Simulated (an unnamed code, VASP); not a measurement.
# PRu: VASP beside the unnamed code

Wanted: the spread between two codes on one cell, functional and k mesh. The cell is taken from a series of runs on this material, whose earlier steps may have relaxed, scaled, displaced or heated it; both programs get it as it stands.

Method: plane waves, with VASP 6.6.1 beside it; PBE, in the unnamed code.

## 1. The starting structure

It takes space group Pnma (No. 62, orthorhombic). Conventional cell: a = 5.533 Å, b = 3.185 Å, c = 6.131 Å, α = 90.00°, β = 90.00°, γ = 90.00°. Nearest to P lie 6 Ru at 2.33 to 2.55 Å. Nearest to Ru lie 6 P at 2.33 to 2.55 Å. Farther neighbours are not listed.

## 2. VASP: relaxation of cell and atoms, PBE

The relaxed volume is the usual yardstick between codes: in a stiff, nearly cubic crystal its relative difference is about their pressure difference at one cell divided by the bulk modulus.

Lines of VASP's logs that name or quote its potential files are left out.

The input, INCAR:

```
SYSTEM = PRu
PREC = Accurate
ENCUT = 500
EDIFF = 1E-07
NELM = 120
ISMEAR = 0
SIGMA = 0.1
LREAL = .FALSE.
ALGO = Normal
GGA = PE
NBANDS = 47
LASPH = .TRUE.
LORBIT = 11
LWAVE = .FALSE.
LCHARG = .FALSE.
ISIF = 3
IBRION = 2
NSW = 80
EDIFFG = -0.005
GGA_COMPAT = .FALSE.
NELMIN = 4
KPAR = 2
```

The input, POSCAR:

```
PRu
1.0
    5.5333870000      0.0000000000      0.0000000000
    0.0000000000      3.1849340000      0.0000000000
    0.0000000000      0.0000000000      6.1312630000
P Ru
4 4
Direct
    0.6897115636      0.2500001570      0.0658552732
    0.3102884364      0.7500001570      0.9341447268
    0.1897116540      0.2500001570      0.4341446452
    0.8102883460      0.7500001570      0.5658551917
    0.4860592617      0.2500001570      0.7071238014
    0.5139407383      0.7500001570      0.2928760355
    0.9860591714      0.2500001570      0.7928761170
    0.0139408286      0.7500001570      0.2071238830
```

The input, KPOINTS:

```
Automatic mesh
0
Gamma
6 10 6
0 0 0
```

Potentials, in the order of the species: P and Ru_pv (PBE family, release 64).

Launch:

```bash
$ mpirun -np 2 vasp_std
```

Numbers of over 12 decimals in the logs are rounded to 6 here.

What it wrote:

```text
[banner, memory and clock lines left out]
running    2 mpi-ranks, on    1 nodes
 distrk:  each k-point on    1 cores,    2 groups
 distr:  one band on    1 cores,    1 groups

 POSCAR found type information on POSCAR P Ru
 POSCAR found :  2 types and       8 ions
 LDA part: xc-table for (Slater+PW92), standard interpolation
 POSCAR, INCAR and KPOINTS ok, starting setup
 FFT: planning ... GRIDC
 FFT: planning ... GRID_SOFT
 FFT: planning ... GRID
 WAVECAR not read
 entering main loop
       N       E                     dE             d eps       ncg     rms          rms(c)
DAV:   1     0.780770153924E+03    0.78077E+03   -0.42391E+04  9352   0.160E+03
DAV:   2    -0.245124538127E+02   -0.80528E+03   -0.77954E+03  9640   0.473E+02
DAV:   3    -0.644122255558E+02   -0.39900E+02   -0.38819E+02 11240   0.974E+01
DAV:   4    -0.652655711349E+02   -0.85335E+00   -0.84999E+00 10815   0.132E+01
DAV:   5    -0.652820790082E+02   -0.16508E-01   -0.16503E-01 11891   0.182E+00    0.345E+01
DAV:   6    -0.634523669915E+02    0.18297E+01   -0.15642E+01 10083   0.230E+01    0.105E+01
DAV:   7    -0.631007570676E+02    0.35161E+00   -0.31839E+00 10004   0.108E+01    0.969E+00
DAV:   8    -0.629808193483E+02    0.11994E+00   -0.45724E-01 10232   0.405E+00    0.101E+00
DAV:   9    -0.629780137368E+02    0.28056E-02   -0.25984E-02 10950   0.741E-01    0.564E-01
DAV:  10    -0.629781693717E+02   -0.15563E-03   -0.38167E-03 10286   0.373E-01    0.129E-01
DAV:  11    -0.629779308022E+02    0.23857E-03   -0.10165E-03 10551   0.189E-01    0.433E-02
DAV:  12    -0.629779371748E+02   -0.63725E-05   -0.51116E-05 10401   0.334E-02    0.296E-02
DAV:  13    -0.629779301050E+02    0.70698E-05   -0.17380E-05 10441   0.255E-02    0.820E-03
DAV:  14    -0.629779294892E+02    0.61578E-06   -0.18784E-06  9938   0.778E-03    0.239E-03
DAV:  15    -0.629779294019E+02    0.87257E-07   -0.10999E-07  6225   0.189E-03
   1 F= -.62977929E+02 E0= -.62963610E+02  d E =-.629779E+02
[... from here on, the cycles between the ionic steps are left out ...]
   2 F= -.62949884E+02 E0= -.62935984E+02  d E =0.280451E-01
   3 F= -.62993588E+02 E0= -.62979402E+02  d E =-.156585E-01
   7 F= -.63004567E+02 E0= -.62992281E+02  d E =-.161320E-02
   8 F= -.63004990E+02 E0= -.62992744E+02  d E =-.423568E-03
   9 F= -.63005039E+02 E0= -.62992811E+02  d E =-.472366E-03
  10 F= -.63005259E+02 E0= -.62992995E+02  d E =-.219539E-03
  11 F= -.63005371E+02 E0= -.62993056E+02  d E =-.332169E-03
  12 F= -.63005466E+02 E0= -.62993135E+02  d E =-.943855E-04
  13 F= -.63005499E+02 E0= -.62993156E+02  d E =-.128312E-03
  14 F= -.63005502E+02 E0= -.62993154E+02  d E =-.130942E-03
  15 F= -.63005513E+02 E0= -.62993165E+02  d E =-.107498E-04
 trial-energy change:   -0.000011  1 .order   -0.000011   -0.000013   -0.000009
 step:   1.0342(harm=  1.0342)  dis= 0.00060  next Energy=   -63.005524 (dE=-0.220E-04)
 bond charge predicted
       N       E                     dE             d eps       ncg     rms          rms(c)
DAV:   1    -0.630055253763E+02   -0.12487E-04   -0.75582E-03  9996   0.851E-01    0.433E-02
DAV:   2    -0.630055357559E+02   -0.10380E-04   -0.50825E-04  9500   0.161E-01    0.222E-02
DAV:   3    -0.630055234809E+02    0.12275E-04   -0.32495E-05 10908   0.313E-02    0.500E-03
DAV:   4    -0.630055235135E+02   -0.32662E-07   -0.28916E-06 12043   0.818E-03    0.405E-03
DAV:   5    -0.630055234667E+02    0.46859E-07   -0.49667E-08  5445   0.131E-03
  16 F= -.63005523E+02 E0= -.62993178E+02  d E =-.213425E-04
 curvature:  -0.80 expect dE=-0.281E-05 dE for cont linesearch -0.116E-08
 trial: gam= 0.07271 g(F)=  0.292E-05 g(S)=  0.581E-06 ort =-0.308E-06 (trialstep = 0.444E+00)
 search vector abs. value=  0.381E-05
 reached required accuracy - stopping structural energy minimisation
```

From OUTCAR (step 2):

```text
ion  position               nearest neighbor table
   1  0.690  0.250  0.066-   6 2.33   6 2.33   7 2.34   5 2.47   8 2.55   8 2.55   2 2.76   2 2.76

  LATTYP: Found a simple orthorhombic cell.
 ALAT       =     3.1849340000
 B/A-ratio  =     1.7373631604
 C/A-ratio  =     1.9250832199

 Subroutine GETGRP returns: Found  8 space group operations
 (whereof  2 operations were pure point group operations)

The static configuration has the point symmetry S_2 .
 The point group associated with its full space group is D_2h.

 Found     96 irreducible k-points:

   k-points           NKPTS =     96   k-points in BZ     NKDIM =     96   number of bands    NBANDS=     47

   dimension x,y,z NGX =    40 NGY =   24 NGZ =   48
   dimension x,y,z NGXF=    80 NGYF=   48 NGZF=   96

   ENCUT  =  500.0 eV  36.75 Ry    6.06 a.u.  10.09  5.81 11.18*2*pi/ulx,y,z

   NELECT =      76.0000    total number of electrons

 k-points in reciprocal lattice and weights: Automatic mesh
   0.00000000  0.00000000  0.00000000       0.003
   0.16666667  0.00000000  0.00000000       0.006
   0.33333333  0.00000000  0.00000000       0.006
   0.50000000  0.00000000  0.00000000       0.003
   0.00000000  0.10000000  0.00000000       0.006
   0.16666667  0.10000000  0.00000000       0.011
   0.33333333  0.10000000  0.00000000       0.011
   0.50000000  0.10000000  0.00000000       0.006
   0.00000000  0.20000000  0.00000000       0.006
[...]
0.33333333  0.50000000  0.50000000       0.006
   0.50000000  0.50000000  0.50000000       0.003

 average (electrostatic) potential at core
       1 -77.9808       2 -77.9808       3 -77.9808       4 -77.9808       5 -68.0938
       6 -68.0939       7 -68.0938       8 -68.0938

 E-fermi :  11.8678

 k-point     1 :       0.0000    0.0000    0.0000
  band No.  band energies     occupation
    ...
     35      10.6441      2.00000
     36      10.8126      2.00000
     37      11.1490      2.00000
     38      11.2945      2.00000
     39      11.3494      2.00000
     40      12.4822      0.00000
     41      13.1912      0.00000
     42      13.8557      0.00000
     43      14.0356      0.00000
     44      14.2506      0.00000
    ...

 k-point     2 :       0.1667    0.0000    0.0000
  band No.  band energies     occupation
    ...
     35      10.6216      2.00000
     36      10.6769      2.00000
     37      11.2439      2.00000
     38      11.3056      2.00000
     39      11.8299      1.40876
     40      12.4469      0.00000
     41      12.9781      0.00000
     42      13.9456      0.00000
     43      14.2330      0.00000
     44      14.2612      0.00000
    ...

 k-point     3 :       0.3333    0.0000    0.0000
  band No.  band energies     occupation
    ...
     34      10.2229      2.00000
     35      10.4170      2.00000
     36      10.7674      2.00000
     37      11.0546      2.00000
     38      11.1139      2.00000
     39      12.3382      0.00000
     40      12.5090      0.00000
     41      12.8267      0.00000
     42      14.1067      0.00000
     43      14.2898      0.00000
    ...

  Total       -0.0055245      0.0070127      0.0040747     -0.0000000      0.0000000      0.0000000
  in kB       -0.0814932      0.1034463      0.0601076     -0.0000000      0.0000000      0.0000000
  external PRESSURE =       0.0273536 kB  Pullay stress =       0.0000000 kB

  energy-cutoff  :      500.00
  volume of cell :      108.61
      direct lattice vectors                 reciprocal lattice vectors
     5.552122845 -0.000000000  0.000000000     0.180111289  0.000000000  0.000000000
    -0.000000000  3.153682579  0.000000000     0.000000000  0.317089617  0.000000000
     0.000000000  0.000000000  6.203028327     0.000000000  0.000000000  0.161211580

 POSITION                                       TOTAL-FORCE (eV/Angst)
 -----------------------------------------------------------------------------------
      3.83463      0.78842      0.39655         0.003581      0.000000      0.001271
      1.71749      2.36526      5.80648        -0.003581      0.000000     -0.001271
      1.05857      0.78842      2.70496         0.003581      0.000000     -0.001271
      4.49355      2.36526      3.49807        -0.003581      0.000000      0.001271
      2.72680      0.78842      4.38143         0.000821      0.000000      0.000203
      2.82532      2.36526      1.82159        -0.000821      0.000000     -0.000203
      5.50286      0.78842      4.92311         0.000821     -0.000000     -0.000203
      0.04926      2.36526      1.27992        -0.000821      0.000000      0.000203
 -----------------------------------------------------------------------------------
    total drift:                               -0.000133     -0.001207      0.000460

  FREE ENERGIE OF THE ION-ELECTRON SYSTEM (eV)
  ---------------------------------------------------
  free  energy   TOTEN  =       -63.0055234667 eV

  energy  without entropy=      -62.9808323113  energy(sigma->0) =      -62.99317789

 reached required accuracy - stopping structural energy minimisation

 total charge
# of ion       s       p       d       tot
------------------------------------------
    1        1.015   1.395   0.000   2.410
    2        1.015   1.395   0.000   2.410
    3        1.015   1.395   0.000   2.410
    4        1.015   1.395   0.000   2.410
    5        0.318   6.300   6.194  12.812
    6        0.318   6.300   6.194  12.812
    7        0.318   6.300   6.194  12.812
    8        0.318   6.300   6.194  12.812
--------------------------------------------------
tot          5.331  30.779  24.777  60.886

[... 3 further parts left out ...]
```

CONTCAR:

```
PRu
   1.00000000000000
     5.5521228450690945   -0.0000000000000000    0.0000000000000000
    -0.0000000000000000    3.1536825792643799    0.0000000000000000
     0.0000000000000000    0.0000000000000000    6.2030283274030253
  P               Ru
     4     4
Direct
     0.6906599696393354    0.2500001570000023    0.0639287998735856
     0.3093400303606648    0.7500001570000023    0.9360712001264144
     0.1906600600393356    0.2500001570000023    0.4360711185264146
     0.8093399399606642    0.7500001570000023    0.5639287183735877
     0.4911280719563128    0.2500001570000023    0.7063379610945373
     0.5088719280436873    0.7500001570000023    0.2936618758054649
     0.9911279816563141    0.2500001570000023    0.7936619573054631
     0.0088720183436859    0.7500001570000023    0.2063380426945372
```

## 3. The unnamed code: relaxation of cell and atoms, PBE

The unnamed code runs on its default PAW (the set named soft_2) files.

The same cell, functional, mesh and smearing now go to the unnamed code, which takes its cutoff from its data sets.

The input, input.yaml:

```yaml
crystal:
  lattice:
    - [5.5333869869, 0.0, 0.0]
    - [0.0, 3.18493435, 0.0]
    - [0.0, 0.0, 6.1312627877]
  atoms:
    - { symbol: P, position: [0.68971157, 0.25, 0.06585528] }
    - { symbol: P, position: [0.31028843, 0.75, 0.93414472] }
    - { symbol: P, position: [0.18971157, 0.25, 0.43414472] }
    - { symbol: P, position: [0.81028843, 0.75, 0.56585528] }
    - { symbol: Ru, position: [0.48605919, 0.25, 0.70712388] }
    - { symbol: Ru, position: [0.51394081, 0.75, 0.29287612] }
    - { symbol: Ru, position: [0.98605919, 0.25, 0.79287612] }
    - { symbol: Ru, position: [0.01394081, 0.75, 0.20712388] }
kpoints:
  mp_grid: { grid: [6, 10, 6] }
hamiltonian:
  xc: pbe
scf:
  occupations: { method: gaussian, width: 0.1 }
output:
  forces: true
  stress: true
  eigenvalues: true
relax:
  adjacent_minimum: "off"
  f_tol: 0.005
  max_steps: 60
  cell: { stress_tol: 0.03 }
```

Launch:

```bash
$ dft run input.yaml --threads 4 --pin off --max-ram 16384MiB --backend cpu --events-out ev --progress --plain --runs-dir out
```

What it wrote:

```text
Engine: dft, aarch64-unknown-linux-gnu
Pseudopotentials: kind: paw
Pseudopotential: P, paw, valence charge 5, recommended cutoff 420 eV (normal), P.paw
Pseudopotential: Ru, paw, valence charge 16, recommended cutoff 420 eV (normal), Ru.paw
Functional definition: PBE
  parameter kappa = 0.804
  parameter beta = 0.066725
  exchange = pbe_x(kappa = kappa, mu = beta*pi^2/3)
  correlation = pbe_c(beta = beta)
Crystal: 8 atoms, lattice volume = 108.054 Å³
Basis set: ecut = 420 eV, 2141 PW (Γ), exchange–correlation on 80×48×90 points (8 copies of the dense FFT grid, shifted against one another)
Bands: 51, of which v1, the nominal top of the filled ones, is band 42 counted from 1 (41 counted from 0)
Symmetry: 8 space group operations
Space group: Pnma (ITA 62), of the structure as read, at distance tolerance 4.8e-5 Å
k-points: 96 of 360
Non-local potential: P, projectors of the file, l = 0: 2, l = 1: 2, l = 2: 2
Non-local potential: Ru, projectors of the file, l = 0: 3, l = 1: 2, l = 2: 2, l = 3: 1
PAW form: soft (Blöchl's): semilocal exchange-correlation on the pseudo side does not see the compensation charge
PAW one-centre angular grid: P, 110 points (default); XC on 64 Gauss nodes
PAW one-centre angular grid: Ru, 590 points (default); XC on 64 Gauss nodes
Initial density: superposition of atomic densities (neutral atoms: chi_scale 0, normalization atom), corrected by the library's trained network
Initial wavefunctions: pseudopotential atomic-orbital guess
Functional: x = pbe(κ = 0.804, μ = 0.219515), c = pbe(β = 0.066725)
SCF iter   1: F=—  HF=-26542.054227 eV  |F-HF|=—  |Δ(HF+E_count)|=         —  Δρ=9.75e-3  dr2=7.25e-2  ethr=1.77e-3  ⟨swp⟩=7.0  Hψ=19084  notcnv=0
preconditioner: auto → Kerker (q_TF=auto, 2.616 Å⁻¹)  [metal: Δε(μ)=0.007 eV  Ē_g=7.224 eV  σ=0.100 eV  W_gap=0.04  n_scr=38 (ndim 8)  ℏωp=25.8 eV  f_vac=0.000  D(μ)=5.71/eV (n_scr^D=60)]
SCF iter   2: F=—  HF=-26542.042285 eV  |F-HF|=—  |Δ(HF+E_count)|=   1.19e-2  Δρ=4.71e-3  dr2=1.79e-2  ethr=8.63e-5  ⟨swp⟩=1.0  Hψ=5665  notcnv=0
SCF iter   3: F=—  HF=-26542.038535 eV  |F-HF|=—  |Δ(HF+E_count)|=   3.75e-3  Δρ=6.87e-4  dr2=4.69e-4  ethr=2.14e-5  ⟨swp⟩=2.0  Hψ=6651  notcnv=0
SCF iter   4: F=—  HF=-26542.038452 eV  |F-HF|=—  |Δ(HF+E_count)|=   8.21e-5  Δρ=1.22e-4  dr2=1.70e-5  ethr=5.58e-7  ⟨swp⟩=2.1  Hψ=8396  notcnv=0
SCF iter   5: F=—  HF=-26542.038421 eV  |F-HF|=—  |Δ(HF+E_count)|=   3.17e-5  Δρ=3.71e-5  dr2=1.37e-6  ethr=2.03e-8  ⟨swp⟩=2.1  Hψ=7370  notcnv=0
SCF iter   6: F=-26542.038421 eV  HF=-26542.038421 eV  |F-HF|=5.21e-9  |Δ(HF+E_count)|=   8.27e-8  Δρ=8.22e-6  dr2=4.67e-8  ethr=1.19e-10  ⟨swp⟩=8.2  Hψ=23714  notcnv=0
SCF 1 converged in 6 iterations: F = -26542.038421 eV  dr2 = 4.67e-8
  greatest PAW one-centre occupation: 0.998 electrons in one spin orbital (limit 2), on the Ru atom at site 7 (counted from 0), in its partial waves of l = 0
relax step   1: F+E_penalty+E_count = -26542.03842088 eV  Δ(F+E_penalty+E_count) = +0.000e0 eV  max|allowed force component| = 1.414e-1 eV/Å  Δτ_max = 0.0000 Å  P = +2.897 GPa  Ω = 108.054 Å³  (6 SCF iters, dr2 threshold 1.00e-7 eV, accepted)
[...]
relax step   7: F+E_penalty+E_count = -26542.06677054 eV  Δ(F+E_penalty+E_count) = -2.921e-5 eV  max|allowed force component| = 4.699e-4 eV/Å  Δτ_max = 0.0009 Å  P = -0.001 GPa  Ω = 108.698 Å³  energy of the carried Pulay correction = -2.347e-4 eV  (6 SCF iters, dr2 threshold 4.94e-9 eV, accepted)
[...]
relax step   8: F+E_penalty+E_count = -26542.06704061 eV  Δ(F+E_penalty+E_count) = -2.701e-4 eV  max|allowed force component| = 4.723e-4 eV/Å  Δτ_max = 0.0000 Å  P = -0.003 GPa  Ω = 108.698 Å³  stress off target by 1.02e-2 GPa  SCF on the basis re-selected at this cell (its energy is not comparable with the rows above)  (8 SCF iters)
basis re-selected at this cell: Δ(F+E_penalty+E_count) = -2.701e-4 eV, ΔP = -0.002 GPa vs the last step (what re-selecting the basis moved, of the pressure what is left beyond the Pulay correction that the steps carried, after the strain that the cell walked since its last selection, with what the two solves' SCF thresholds leave and, on support functions, any second-order correction that the steps lacked; it is no m [...]
SCF converged after 8 iterations
Free energy (F): -26542.067041 eV
Harris-Foulkes:  -26542.067041 eV  (|F-HF|=0.00e0)
Internal energy: -26542.042322 eV  (E = F + TS)
E sigma→0 (E₀):  -26542.054681 eV
Entropy (-TS):   -0.024719 eV (-3.090 meV/atom)
Fermi energy:    17.939865 eV
--- Per-component energies (eV) ---
  E_band       = -367.402203
  E_kinetic    = 2361.505602
  E_local      = -6964.959280  (includes V_loc(G=0)·N_el)
  E_nonlocal   = 1508.412348
  E_hartree    = 2429.792092
  E_xc         = -1016.272481
  E_vxc        = -1211.231134  (∫ρ·V_xc dr)
  E_paw        = -16123.057102  (= ΣΔE_a)
  E_vpaw       = -920.713232  (= ΣTr[D̂ρ^β])
  E_aug_tail   = -0.000690  (compensation charges beyond the density's cutoff)
  E_ewald      = -8737.462809
  E_smearing   = -0.024719  (= −TS)
  E_closure    = 0.000000  (closes the sum)
  Σ components = -26542.067041   (vs F -26542.067041, Δ=0.00e0)
--- Forces (eV/Å), atoms counted from 1 ---
  atom   1  P     -0.00019466    -0.00000000    -0.00013642
  atom   2  P      0.00019466     0.00000000     0.00013642
  atom   3  P     -0.00019466     0.00000000     0.00013642
  atom   4  P      0.00019466    -0.00000000    -0.00013642
  atom   5  Ru    -0.00022282    -0.00000000     0.00047232
  atom   6  Ru     0.00022282     0.00000000    -0.00047232
  atom   7  Ru    -0.00022282    -0.00000000    -0.00047232
  atom   8  Ru     0.00022282     0.00000000     0.00047232
  max |Σ_I F_I| component: 0.00e0 eV/Å
--- Stress (GPa, compression-positive) ---
        0.001283      -0.000000       0.000000
       -0.000000      -0.010177       0.000000
        0.000000       0.000000      -0.000326
  P = ⅓ Tr σ = -0.0031 GPa (-0.031 kbar)
--- Band table (eV; the first three rows and the last of 96) ---
  k-point 0: bands = [... 38 lower, 16.7154, 16.8821, 17.2263, 17.3650, 17.4213, 18.5575, 19.2665, 19.9324, ... 5 higher]
  k-point 1: bands = [... 38 lower, 16.2265, 16.9477, 17.1546, 17.3939, 17.9442, 18.5482, 19.4751, 19.8637, ... 5 higher]
  k-point 2: bands = [... 38 lower, 15.9431, 16.7130, 17.0860, 17.3278, 18.7873, 18.8793, 19.6790, 19.7159, ... 5 higher]
  k-point 95: bands = [... 38 lower, 16.5512, 16.5512, 17.9623, 17.9623, 17.9623, 17.9623, 20.1527, 20.1527, ... 5 higher]
--- Relaxed structure (7 steps of the walk, 7 accepted, 1 SCFs on fresh bases) ---
  F+E_penalty+E_count = -26542.06704061 eV   max|allowed force component| = 4.723e-4 eV/Å   (the final SCF, on the basis selected at the relaxed cell)
  cell:  # Å, volume = 108.6979 Å³
    - [5.552875, 0.0, 0.0]
    - [0.0, 3.154576, 0.0]
    - [0.0, 0.0, 6.205294]
  atoms:
    - { symbol: P, position: [0.690856, 0.25, 0.064039] }
    - { symbol: P, position: [0.309144, 0.750000, 0.935961] }
    - { symbol: P, position: [0.190856, 0.25, 0.435961] }
    - { symbol: P, position: [0.809144, 0.750000, 0.564039] }
    - { symbol: Ru, position: [0.490959, 0.25, 0.706304] }
    - { symbol: Ru, position: [0.509041, 0.750000, 0.293696] }
    - { symbol: Ru, position: [0.990959, 0.25, 0.793696] }
    - { symbol: Ru, position: [0.00904148, 0.750000, 0.206304] }
```

Wall time 53 s (4 threads of Arm Neoverse V2, shared host); peak memory 0.71 GiB.

## 4. Comparison

Known differences besides the potentials themselves: the data sets hold 84 valence electrons in the unnamed code (on its default PAW (the set named soft_2) files) and 76 in VASP; the cutoff is 420 eV in the unnamed code and 500 eV in VASP; the unnamed code adds a Pulay correction to the stress that steers its cell, VASP none. Total energies have different zeros and are not compared.

Compared:

| quantity | unnamed code | VASP | difference |
| --- | --- | --- | --- |
| volume (Å³) | 108.70 | 108.61 | +0.08 % |
| edge a after relaxation, in the typed setting (Å) | 5.553 | 5.552 | +0.01 % |
| edge b after relaxation, in the typed setting (Å) | 3.155 | 3.154 | +0.03 % |
| edge c after relaxation, in the typed setting (Å) | 6.205 | 6.203 | +0.04 % |

## 5. Outcome

```json
{"difference in volume (relaxation of cell and atoms, PBE)": "0.078 %"}
```

The difference in volume is 0.078 % (relaxation of cell and atoms, PBE), within the 1.2 % picked in this series as the mark of a large difference, as far as the stopping tolerances let one tell. The data sets hold unlike numbers of valence electrons (84 in the unnamed code and 76 in VASP), so part of the differences may come from the potentials. 2 further pairs of this series are not shown here. Such differences can come from data sets, numerical settings and the points named under the comparisons, not from the functional's error against experiment.

[Lines on the potential files, build, host, timing and source positions are cut from VASP's logs without a mark.]

[Logs are printed without paths, hosts, clocks, repeated set-up lines and the standing remarks that a program may print on its own settings, such as how far it seeks lower states.]

[Hosts, paths, dates, database ids (printed as entryN), source tags and the programs' standing remarks are cut or masked in the printed files.]

[VASP runs that did not converge can be left out without a line of their own.]
